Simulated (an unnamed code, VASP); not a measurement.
## Ta27N27O in two plane-wave programs

Wanted: the spread between two codes on one cell, functional and k mesh. The structure shown is the end of the VASP relaxation below.

Program: the unnamed code. Level of theory: plane waves, with VASP 6.6.1 beside it; single point at PBEsol. Results are calculated unless marked as measured.

**1. Starting point**

The cell holds 55 atoms: 27 Ta, 27 N and 1 O. Its edges and angles: a = 8.775 Å, b = 8.775 Å, c = 8.606 Å, α = 90.0°, β = 90.0°, γ = 120.0°. It derives from TaN. Nearest the centre at fractional (0.083, 0.208, 0.167): O55 at 0.21 Å, Ta4 at 1.75 Å, Ta1 at 1.76 Å, Ta13 at 2.05 Å, N46 at 2.17 Å, N47 at 2.18 Å, N31 at 2.41 Å, N28 at 2.41 Å.

Coordinates:

```
Ta N O
1.0
     8.77489    0.00000    0.00000
    -4.38745    7.59928    0.00000
     0.00000    0.00000    8.60566
Ta N O
27 27 1
Direct
  0.98904 0.97859 0.16746
  0.99959 0.99968 0.50068
  0.99958 0.99972 0.83431
  0.98904 0.34314 0.16742
  0.99963 0.33252 0.50061
  0.99960 0.33252 0.83428
  0.99990 0.66627 0.16751
  0.99928 0.66593 0.50180
  0.99916 0.66590 0.83313
  0.33304 0.99913 0.16747
  0.33336 0.99877 0.50195
  0.33331 0.99872 0.83304
  0.35356 0.34314 0.16742
  0.33248 0.33257 0.50065
  0.33239 0.33255 0.83428
  0.33301 0.66659 0.16749
  0.33338 0.66734 0.50199
  0.33328 0.66728 0.83300
  0.66553 0.99912 0.16743
  0.66484 0.99876 0.50195
  0.66490 0.99881 0.83303
  0.66587 0.33222 0.16743
  0.66614 0.33279 0.50176
  0.66611 0.33283 0.83313
  0.66583 0.66633 0.16748
  0.66614 0.66598 0.50175
  0.66609 0.66595 0.83311
  0.22774 0.10443 0.99333
  0.22787 0.10445 0.34169
  0.22157 0.11058 0.66749
  0.22770 0.45597 0.99332
  0.22791 0.45612 0.34170
  0.22158 0.44365 0.66744
  0.22239 0.77753 0.00054
  0.22245 0.77761 0.33449
  0.22004 0.77638 0.66747
  0.55454 0.10962 0.00048
  0.55456 0.10971 0.33440
  0.55571 0.11201 0.66748
  0.55853 0.44564 0.99836
  0.55856 0.44559 0.33648
  0.55456 0.44364 0.66742
  0.55448 0.77758 0.00047
  0.55458 0.77754 0.33444
  0.55566 0.77644 0.66744
  0.87625 0.10450 0.99333
  0.87604 0.10431 0.34173
  0.88848 0.11053 0.66746
  0.88653 0.44558 0.99831
  0.88661 0.44551 0.33654
  0.88850 0.44351 0.66745
  0.88651 0.77365 0.99831
  0.88664 0.77369 0.33655
  0.88845 0.77751 0.66746
  0.11061 0.22160 0.16799
```

**2. VASP: relaxation, PBEsol**

This run makes the geometry at which the two programs are then compared.

Lines of VASP's logs that name or quote its potential files are left out.

INCAR

```
SYSTEM = Ta27N27O
PREC = Normal
ENCUT = 400
EDIFF = 1E-05
NELM = 120
ISMEAR = 1
SIGMA = 0.15
LREAL = Auto
ALGO = Fast
GGA = PS
NBANDS = 180
LASPH = .TRUE.
LORBIT = 11
LWAVE = .FALSE.
LCHARG = .FALSE.
KPAR = 6
IBRION = 2
NSW = 60
ISIF = 2
EDIFFG = -0.05
POTIM = 0.4
MAXMIX = 40
ISYM = 0
```

POSCAR

```
Ta27N27O
1.0
    8.7748913130      0.0000000000      0.0000000000
   -4.3874456565      7.5992787924      0.0000000000
    0.0000000000      0.0000000000      8.6056588401
Ta N O
27 27 1
Direct
    0.0041082352      0.0051912133      0.1671527828
   -0.0015160170     -0.0003315556      0.4998315096
    0.0002083235     -0.0000790281      0.8337376392
   -0.0027165318      0.3355167746      0.1653309427
   -0.0018346732      0.3350117851      0.5030615344
    0.0013357967      0.3337574770      0.8311668047
    0.0077033088      0.6689833566      0.1640188865
   -0.0016625173      0.6668955812      0.4963867238
   -0.0002197513      0.6654584690      0.8361832501
    0.3319584862     -0.0071356388      0.1667635857
    0.3311069406      0.0029203771      0.5003906868
    0.3331816628     -0.0028032258      0.8375827005
    0.3365363987      0.3305310383      0.1675331085
    0.3317677058      0.3332713013      0.4970585936
    0.3363136311      0.3307826189      0.8326452191
    0.3336241941      0.6649623979      0.1661104921
    0.3318730452      0.6663154209      0.4972795979
    0.3320628041      0.6661221600      0.8325577367
    0.6664101788     -0.0007713948      0.1684171693
    0.6657502095     -0.0003596383      0.4984550135
    0.6638026538     -0.0033279284      0.8345390165
    0.6630811216      0.3313703670      0.1675015700
    0.6670577075      0.3322802998      0.4953071209
    0.6679666767      0.3340164599      0.8300508857
    0.6674998210      0.6648214921      0.1640493468
    0.6666500073      0.6661969631      0.5004709087
    0.6653915363      0.6714361459      0.8319327232
    0.2195273270      0.1127397977     -0.0008245833
    0.2225157540      0.1102173199      0.3331944936
    0.2217998639      0.1091460486      0.6682440929
    0.2200067778      0.4421555768      0.0001790274
    0.2229351251      0.4438415468      0.3313287923
    0.2213184145      0.4398115606      0.6642708847
    0.2205212664      0.7741957026      0.0000650601
    0.2232798411      0.7801431070      0.3312073128
    0.2212340755      0.7786546549      0.6609551607
    0.5617019021      0.1092723821     -0.0016961747
    0.5574658484      0.1110062805      0.3291978484
    0.5581100716      0.1133623190      0.6656209681
    0.5555532376      0.4457234726     -0.0021120527
    0.5568170040      0.4449689639      0.3317647547
    0.5520857566      0.4438506885      0.6646321397
    0.5580276043      0.7781569858      0.0018176052
    0.5562083454      0.7784696885      0.3315136030
    0.5594266997      0.7824747979      0.6659469367
    0.8873301195      0.1106957119     -0.0011185205
    0.8874719069      0.1114748131      0.3326572258
    0.8921686788      0.1111116418      0.6674194550
    0.8906629972      0.4436529065      0.0033390507
    0.8863831429      0.4423170644      0.3324821096
    0.8867834068      0.4407564149      0.6665851046
    0.8869202375      0.7814416476     -0.0001882411
    0.8862304241      0.7753871875      0.3324398968
    0.8870059524      0.7750288039      0.6645290149
    0.0822214115      0.2069627197      0.2521827802
```

KPOINTS

```
Automatic mesh
0
Gamma
3 3 2
0 0 0
```

Potentials, in the order of the species: Ta, N and O (PBE family, release 64).

Command:

```
$ mpirun -np 6 vasp_std
```

Numbers of over 12 decimals in the logs are rounded to 6 here.

Output:

```text
[banner, memory and clock lines left out]
running    6 mpi-ranks, on    1 nodes
[...]
|                                                                             |
|           W    W    AA    RRRRR   N    N  II  N    N   GGGG   !!!           |
|           W    W   A  A   R    R  NN   N  II  NN   N  G    G  !!!           |
|           W    W  A    A  R    R  N N  N  II  N N  N  G       !!!           |
|           W WW W  AAAAAA  RRRRR   N  N N  II  N  N N  G  GGG   !            |
|           WW  WW  A    A  R   R   N   NN  II  N   NN  G    G                |
|           W    W  A    A  R    R  N    N  II  N    N   GGGG   !!!           |
|                                                                             |
|     For optimal performance we recommend to set                             |
|       NCORE = 2 up to number-of-cores-per-socket                            |
|     NCORE specifies how many cores store one orbital (NPAR=cpu/NCORE).      |
|     This setting can greatly improve the performance of VASP for DFT.       |
[...]
RMM:  13    -0.643587011292E+03   -0.15118E-04   -0.20286E-03  3898   0.737E-02    0.514E-02
RMM:  14    -0.643587025265E+03   -0.13973E-04   -0.47149E-04  3985   0.327E-02    0.229E-02
RMM:  15    -0.643587029303E+03   -0.40381E-05   -0.76407E-05  3186   0.150E-02
   1 F= -.64358703E+03 E0= -.64358931E+03  d E =-.643587E+03
[... from here on, the cycles between the ionic steps are left out ...]
  11 F= -.65016487E+03 E0= -.65016733E+03  d E =-.136364E+00
  12 F= -.65025236E+03 E0= -.65025497E+03  d E =-.874828E-01
  13 F= -.65026183E+03 E0= -.65026453E+03  d E =-.969541E-01
  14 F= -.65029280E+03 E0= -.65029532E+03  d E =-.309689E-01
  15 F= -.65029300E+03 E0= -.65029551E+03  d E =-.311700E-01
  16 F= -.65030204E+03 E0= -.65030467E+03  d E =-.903936E-02
  17 F= -.65030227E+03 E0= -.65030489E+03  d E =-.927497E-02
  18 F= -.65030685E+03 E0= -.65030945E+03  d E =-.457848E-02
  19 F= -.65030685E+03 E0= -.65030945E+03  d E =-.457657E-02
  20 F= -.65030825E+03 E0= -.65031077E+03  d E =-.140413E-02
  21 F= -.65030827E+03 E0= -.65031080E+03  d E =-.142477E-02
  22 F= -.65030856E+03 E0= -.65031110E+03  d E =-.285612E-03
 trial-energy change:   -0.000286  1 .order   -0.000285   -0.000764    0.000194
 step:   0.6334(harm=  0.6334)  dis= 0.00086  next Energy=  -650.308578 (dE=-0.305E-03)
 reached required accuracy - stopping structural energy minimisation
```

From OUTCAR (step 2):

```text
  Total       14.0672182     14.1428624      2.5317901      0.0429261     -0.0719338     -0.0342859
  in kB       39.2753947     39.4865918      7.0687077      0.1198489     -0.2008378     -0.0957257
  external PRESSURE =      28.6102314 kB  Pullay stress =       0.0000000 kB

 POSITION                                       TOTAL-FORCE (eV/Angst)
 -----------------------------------------------------------------------------------
      4.38521      7.43660      1.44109        -0.000465     -0.036217     -0.002840
      4.38521      7.59686      4.30872        -0.003257      0.004924      0.008601
      4.38498      7.59712      7.17979         0.000472     -0.004343     -0.005567
      7.17321      2.60762      1.44072         0.003772     -0.000874      0.003200
      7.31275      2.52689      4.30805         0.000843     -0.001313      0.016207
      7.31246      2.52692      7.17952        -0.002996      0.006292     -0.010875
      5.85078      5.06320      1.44152         0.000745      0.003058     -0.000921
      5.84682      5.06056      4.31830        -0.007698     -0.002319      0.003764
      5.84592      5.06039      7.16961         0.007103      0.003321     -0.007838
     -1.46124      7.59264      1.44122         0.000148     -0.000420      0.007455
     -1.45687      7.58997      4.31962        -0.007469      0.008087      0.006232
     -1.45708      7.58959      7.16889        -0.005381      0.008446     -0.015019
      1.59692      2.60763      1.44077         0.035362      0.019057      0.005029
      1.45829      2.52731      4.30844        -0.008993     -0.000827      0.006000
[...]
-----------------------------------------------------------------------------------
    total drift:                               -0.038401     -0.021614      0.067639

  FREE ENERGIE OF THE ION-ELECTRON SYSTEM (eV)
  ---------------------------------------------------
  free  energy   TOTEN  =      -650.3085588299 eV

  energy  without entropy=     -650.3161764886  energy(sigma->0) =     -650.31109805

 reached required accuracy - stopping structural energy minimisation

[... 1 further part left out ...]
```

The PAW data sets were made with PBE, which is usual practice but a small mismatch for other functionals. The data set Ta keeps the semicore shell frozen, which is cheaper and a little less accurate.

(Part 1 of 2 ends here.)

[Lines on the potential files, build, host, timing and source positions are cut from VASP's logs without a mark.]

[Logs are printed without paths, hosts, clocks, repeated set-up lines and the standing remarks that a program may print on its own settings, such as how far it seeks lower states.]

[Hosts, paths, dates, database ids (printed as entryN), source tags and the programs' standing remarks are cut or masked in the printed files.]
